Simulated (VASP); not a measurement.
# AlN in VASP: single point with LDA

Aim: the single point of AlN with LDA.

All numbers are computed with VASP 6.6.1; they aren't measurements. Logs are shortened: lines on timing, memory, paths and dates and some standing lists are left out, and cuts for length are marked.

**1. The cell of the first run**

The typed cell holds 16 atoms: a = 6.260 Å, b = 6.260 Å, c = 5.018 Å, α = 90.00°, β = 90.00°, γ = 120.00°.

**2. Single point, LDA**

INCAR

```
SYSTEM = AlN
PREC = Accurate
ENCUT = 600
EDIFF = 1E-6
ISMEAR = -1
SIGMA = 0.01
LREAL = .False.
LASPH = .True.
NELM = 120
ALGO = Normal
ISIF = 2
LWAVE = .False.
LCHARG = .False.
NBANDS = 46
GGA_COMPAT = .False.
```

KPOINTS

```
Automatic mesh
0
Gamma
  1 1 2
  0.25 0.25 0.25
```

POSCAR

```
AlN
1.0
    6.2604124020      0.0000000589      0.0000000000
   -3.1302062520      5.4216761488      0.0000000000
    0.0000000000      0.0000000000      5.0180581700
Al N
8 8
Direct
    0.3335503490      0.1664676804      0.5000246546
    0.3335503490      0.6664676804      0.5000246546
    0.8335503490      0.1664676804      0.5000246546
    0.8335503490      0.6664676804      0.5000246546
    0.1664676804      0.3335503490      0.0000246546
    0.1664676804      0.8335503490      0.0000246546
    0.6664676804      0.3335503490      0.0000246546
    0.6664676804      0.8335503490      0.0000246546
    0.3319623629      0.1680196077      0.8799753454
    0.1680196077      0.3319623629      0.3799753454
    0.3319623629      0.6680196077      0.8799753454
    0.1680196077      0.8319623629      0.3799753454
    0.8319623629      0.1680196077      0.8799753454
    0.6680196077      0.3319623629      0.3799753454
    0.8319623629      0.6680196077      0.8799753454
    0.6680196077      0.8319623629      0.3799753454
```

Potentials or basis: VASP PAW LDA potentials, release 64 (Al, N).

The run is started by

```
cat potpaw_LDA.64/Al/POTCAR potpaw_LDA.64/N/POTCAR > POTCAR
mpirun -np 1 vasp_std > vasp.out
```

OUTCAR:

```text
SYSTEM = AlN
   PREC = Accurate
   ENCUT = 600
   EDIFF = 1E-6
   ISMEAR = -1
   LREAL = .False.
   LASPH = .True.
   NELM = 120
   ISIF = 2

 ion  position               nearest neighbor table
   1  0.334  0.166  0.500-  10 1.89   9 1.91  14 1.91  12 1.91   6 3.09   6 3.09   7 3.09   7 3.09
                             5 3.09   5 3.09   2 3.13   2 3.13   4 3.13   4 3.13   3 3.13   3 3.13
   2  0.334  0.666  0.500-  12 1.89  11 1.91  16 1.91  10 1.91   5 3.09   5 3.09   8 3.09   8 3.09
                             6 3.09   6 3.09   1 3.13   1 3.13   3 3.13   3 3.13   4 3.13   4 3.13
   3  0.834  0.166  0.500-  14 1.89  13 1.91  10 1.91  16 1.91   8 3.09   8 3.09   5 3.09   5 3.09
                             7 3.09   7 3.09   4 3.13   4 3.13   2 3.13   2 3.13   1 3.13   1 3.13
   4  0.834  0.666  0.500-  16 1.89  15 1.91  12 1.91  14 1.91   7 3.09   7 3.09   6 3.09   6 3.09
                             8 3.09   8 3.09   3 3.13   3 3.13   1 3.13   1 3.13   2 3.13   2 3.13
   5  0.166  0.334  0.000-   9 1.89  10 1.91  11 1.91  13 1.91   2 3.09   2 3.09   3 3.09   3 3.09
                             1 3.09   1 3.09   6 3.13   6 3.13   8 3.13   8 3.13   7 3.13   7 3.13
   6  0.166  0.834  0.000-  11 1.89  12 1.91   9 1.91  15 1.91   1 3.09   1 3.09   4 3.09   4 3.09
                             2 3.09   2 3.09   5 3.13   5 3.13   7 3.13   7 3.13   8 3.13   8 3.13
   7  0.666  0.334  0.000-  13 1.89  14 1.91  15 1.91   9 1.91   4 3.09   4 3.09   1 3.09   1 3.09
                             3 3.09   3 3.09   8 3.13   8 3.13   6 3.13   6 3.13   5 3.13   5 3.13
   8  0.666  0.834  0.000-  15 1.89  16 1.91  13 1.91  11 1.91   3 3.09   3 3.09   2 3.09   2 3.09
                             4 3.09   4 3.09   7 3.13   7 3.13   5 3.13   5 3.13   6 3.13   6 3.13
   9  0.332  0.168  0.880-   5 1.89   1 1.91   6 1.91   7 1.91
[... 14 lines left out ...]
 A1 = (   6.2604124020,   0.0000000589,   0.0000000000)
 A2 = (  -3.1302062520,   5.4216761488,   0.0000000000)
 A3 = (   0.0000000000,   0.0000000000,   5.0180581700)

Analysis of symmetry for initial positions (statically):
=====================================================================
 Subroutine PRICEL returns following result:

  LATTYP: Found a hexagonal cell.
 ALAT       =     3.1302062010
 C/A-ratio  =     1.6031078618

  Lattice vectors:

 A1 = (   3.1302062010,   0.0000000294,   0.0000000000)
 A2 = (  -1.5651031260,   2.7108380744,   0.0000000000)
 A3 = (   0.0000000000,   0.0000000000,   5.0180581700)

   4 primitive cells build up your supercell.

 Routine SETGRP: Setting up the symmetry group for a
 hexagonal supercell.

 Subroutine GETGRP returns: Found  2 space group operations
 (whereof  1 operations were pure point group operations)
 out of a pool of 24 trial point group operations.

The static configuration has the point symmetry C_1 .
 The point group associated with its full space group is C_1h.

Analysis of symmetry for dynamics (positions and initial velocities):
=====================================================================
 Subroutine PRICEL returns following result:

  LATTYP: Found a hexagonal cell.
 ALAT       =     3.1302062010
 C/A-ratio  =     1.6031078618

  Lattice vectors:

 A1 = (   3.1302062010,   0.0000000294,   0.0000000000)
 A2 = (  -1.5651031260,   2.7108380744,   0.0000000000)
 A3 = (   0.0000000000,   0.0000000000,   5.0180581700)

   4 primitive cells build up your supercell.

 Routine SETGRP: Setting up the symmetry group for a
 hexagonal supercell.

 Subroutine GETGRP returns: Found  2 space group operations
 (whereof  1 operations were pure point group operations)
 out of a pool of 24 trial point group operations.

The dynamic configuration has the point symmetry C_1 .
 The point group associated with its full space group is C_1h.

 Subroutine INISYM returns: Found  2 space group operations
 (whereof  1 operations are pure point group operations),
 and found     4 'primitive' translations

----------------------------------------------------------------------------------------

                                     Primitive cell

  volume of cell :      42.5806

  direct lattice vectors                    reciprocal lattice vectors
     3.130206201  0.000000029  0.000000000     0.319467770  0.184444807  0.000000000
    -1.565103126  2.710838074  0.000000000    -0.000000003  0.368889608  0.000000000
     0.000000000  0.000000000  5.018058170     0.000000000  0.000000000  0.199280273

  length of vectors
     3.130206201  3.130206201  5.018058170     0.368889608  0.368889608  0.199280273

  position of ions in fractional coordinates (direct lattice)
     0.667100698  0.332935361  0.500024655
     0.332935361  0.667100698  0.000024655
     0.663924726  0.336039215  0.879975345
     0.336039215  0.663924726  0.379975345

  ion indices of the primitive-cell ions
   primitive index   ion index
                 1           1
                 2           5
                 3           9
                 4          10

----------------------------------------------------------------------------------------

 KPOINTS: Automatic mesh

Automatic generation of k-mesh.
 Grid dimensions read from file:
 generate k-points for:    1    1    2

 Generating k-lattice:

  Cartesian coordinates                     Fractional coordinates (reciprocal lattice)
     0.159733885  0.092222403  0.000000000     1.000000000  0.000000000  0.000000000
    -0.000000002  0.184444804  0.000000000     0.000000000  1.000000000  0.000000000
     0.000000000  0.000000000  0.099640136     0.000000000  0.000000000  0.500000000

  Length of vectors
     0.184444804  0.184444804  0.099640136

  Shift w.r.t. Gamma in fractional coordinates (k-lattice)
     0.250000000  0.250000000  0.250000000

 Subroutine IBZKPT returns following result:
 ===========================================

 Found      8 irreducible k-points:

 Following reciprocal coordinates:
            Coordinates               Weight
  0.250000  0.250000  0.125000      2.000000
 -0.250000  0.500000  0.125000      4.000000
  0.500000  0.250000  0.125000      4.000000
 -0.250000 -0.250000  0.125000      2.000000
  0.250000  0.250000 -0.375000      2.000000
 -0.250000  0.500000 -0.375000      4.000000
  0.500000  0.250000 -0.375000      4.000000
 -0.250000 -0.250000 -0.375000      2.000000
   k-points           NKPTS =      8   k-points in BZ     NKDIM =      8   number of bands    NBANDS=     46
   number of dos      NEDOS =    301   number of ions     NIONS =     16
   total plane-waves  NPLWV = 100000
   dimension x,y,z NGX =    50 NGY =   50 NGZ =   40
   dimension x,y,z NGXF=   100 NGYF=  100 NGZF=   80
   ions per type =               8   8
   NGX,Y,Z   is equivalent  to a cutoff of  13.28, 13.28, 13.25 a.u.
   NGXF,Y,Z  is equivalent  to a cutoff of  26.56, 26.56, 26.50 a.u.
 SYSTEM =  AlN
   PREC   = accura    normal or accurate (medium, high low for compatibility)
   ISTART =      0    job   : 0-new  1-cont  2-samecut
   ICHARG =      2    charge: 1-file 2-atom 10-const
   ISPIN  =      1    spin polarized calculation?
   LNONCOLLINEAR =      F non collinear calculations
   LSORBIT =      F    spin-orbit coupling
   LASPH  =      T    aspherical Exc in radial PAW
   ENCUT  =  600.0 eV  44.10 Ry    6.64 a.u.  12.50 12.50 10.02*2*pi/ulx,y,z
   NELM   =    120;   NELMIN=  2; NELMDL= -5     # of ELM steps
   EDIFF  = 0.1E-05   stopping-criterion for ELM
   LREAL  =      F    real-space projection
   EDIFFG = 0.1E-04   stopping-criterion for IOM
   NSW    =      0    number of steps for IOM
   IBRION =     -1    ionic relax: 0-MD 1-quasi-New 2-CG
   NFREE  =      0    steps in history (QN), initial steepest desc. (CG)
   ISIF   =      2    stress and relaxation
   ISYM   =      2    0-nonsym 1-usesym 2-fastsym
   POTIM  = 0.5000    time-step for ionic-motion
   TEBEG  =    0.0;   TEEND  =   0.0 temperature during run
   PSTRESS=    0.0 pullay stress
   NELECT =      64.0000    total number of electrons
   NUPDOWN=      -1.0000    fix difference up-down
   EMIN   =  10.00;   EMAX   =-10.00  energy-range for DOS
   EFERMI =   0.00;   METHOD = LEGACY
   ISMEAR =    -1;   SIGMA  =   0.01  broadening in eV -4-tet -1-fermi 0-gaus
   EFERMI_NEDOS =   21; number of points for ismear=-14 and -15
   IALGO  =     38    algorithm
   IMIX   =      4    mixing-type and parameters
     AMIX     =   0.40;   BMIX     =  1.00
     AMIX_MAG =   1.60;   BMIX_MAG =  1.00
  volume/ion in A,a.u.               =      10.65        71.84
  Fermi-wavevector in a.u.,A,eV,Ry     =   1.181347  2.232422 18.988023  1.395580
  Thomas-Fermi vector in A             =   2.317622
   LORBIT       =      0    0 simple, 1 ext, 2 COOP (PROOUT), +10 PAW based schemes
   GGA     = CA    functional components
   LHFCALC =     F    Hartree Fock is set to
   AEXX    =    0.0000 exact exchange contribution
   IVDW    =     0    specifies the selected vdW correction
   LEPSILON=     F    determine dielectric tensor
   LRPA    =     F    only Hartree local field effects (RPA)
 non-spin polarized calculation
  energy-cutoff  :      600.00
  volume of cell :      170.32
 maximum number of plane-waves:      5682
   NGX = 25   NGY = 25   NGZ = 21

 number of electron      64.0000000 magnetization

 Free energy of the ion-electron system (eV)
  ---------------------------------------------------
  ext. energy  EPLUGINS =         0.00000000
  ---------------------------------------------------
  free energy    TOTEN  =      -132.76947637 eV

  energy without entropy =     -132.76947637  energy(sigma->0) =     -132.76947637

 E-fermi :   5.5551     XC(G=0): -11.1712

 val. band max:        5.2923973267   @ k =  -0.2500  -0.2500   0.1250
 cond. band min:      10.8842666620   @ k =  -0.2500   0.5000   0.1250
 fundamental gap:      5.5918693353
 Fermi energy:         5.5550733109

 k-point     1 :       0.2500    0.2500    0.1250
  band No.  band energies     occupation
      1      -8.6319      2.00000
      2      -7.9808      2.00000
      3      -7.9808      2.00000
      4      -6.9145      2.00000
      5      -6.9110      2.00000
      6      -6.6529      2.00000
[... 365 lines left out ...]
     43      14.3740      0.00000
     44      14.4493      0.00000
 [bands above 44 left out]

------------------------ aborting loop because EDIFF is reached ----------------------------------------

  FORCE on cell =-STRESS in cart. coord.  units (eV):
  Direction    XX          YY          ZZ          XY          YZ          ZX
  --------------------------------------------------------------------------------------
  -------------------------------------------------------------------------------------
  Total       -9.8208297    -10.7999192     -5.3151777     -0.8479164     -0.0034321     -0.0019815
  in kB      -92.3818281   -101.5918528    -49.9984059     -7.9761151     -0.0322850     -0.0186398
  external PRESSURE =     -81.3240289 kB  Pullay stress =       0.0000000 kB

 VOLUME and BASIS-vectors are now :
 -----------------------------------------------------------------------------
  energy-cutoff  :      600.00
  volume of cell :      170.32
      direct lattice vectors                 reciprocal lattice vectors
     6.260412402  0.000000059  0.000000000     0.159733885  0.092222403  0.000000000
    -3.130206252  5.421676149  0.000000000    -0.000000002  0.184444804  0.000000000
     0.000000000  0.000000000  5.018058170     0.000000000  0.000000000  0.199280273

 POSITION                                       TOTAL-FORCE (eV/Angst)
 -----------------------------------------------------------------------------------
      1.56708      0.90253      2.50915         0.111342     -0.066004      0.018958
      0.00198      3.61337      2.50915         0.111342     -0.066004      0.018958
      4.69729      0.90253      2.50915         0.111342     -0.066004      0.018958
      3.13219      3.61337      2.50915         0.111342     -0.066004      0.018958
     -0.00193      1.80840      0.00012        -0.112831      0.063423      0.018958
     -1.56703      4.51924      0.00012        -0.112831      0.063423      0.018958
[... 8 lines left out ...]
      3.11739      3.62179      4.41577         0.176238     -0.100031     -0.018958
      1.57786      4.51063      1.90674        -0.174748      0.102611     -0.018958
 -----------------------------------------------------------------------------------
    total drift:                                0.000004      0.000007      0.003099

  FREE ENERGIE OF THE ION-ELECTRON SYSTEM (eV)
  ---------------------------------------------------
  free  energy   TOTEN  =      -132.7694763731 eV

  energy  without entropy=     -132.7694763731  energy(sigma->0) =     -132.76947637
```

Run time: 3.2 min. Hardware: 1 thread of Intel Xeon 8259CL, shared host; peak memory 0.26 GiB.

Results:

- Free energy: -132.7695 eV
- Pressure: -8.1 GPa
- Largest force: 0.204 eV/Å
- Band gap on the k mesh: 5.59 eV

Forces in eV/Å, atoms in the order of the input:
```
Al   0.111 -0.066  0.019
Al   0.111 -0.066  0.019
Al   0.111 -0.066  0.019
Al   0.111 -0.066  0.019
Al  -0.113  0.063  0.019
Al  -0.113  0.063  0.019
Al  -0.113  0.063  0.019
Al  -0.113  0.063  0.019
N    0.176 -0.100 -0.019
N   -0.175  0.103 -0.019
N    0.176 -0.100 -0.019
N   -0.175  0.103 -0.019
N    0.176 -0.100 -0.019
N   -0.175  0.103 -0.019
N    0.176 -0.100 -0.019
N   -0.175  0.103 -0.019
```

Caveat: the k points lie up to 1.16 Å⁻¹ apart; a shifted mesh leaves out Γ, where band edges can lie. A k mesh can miss the band edges.
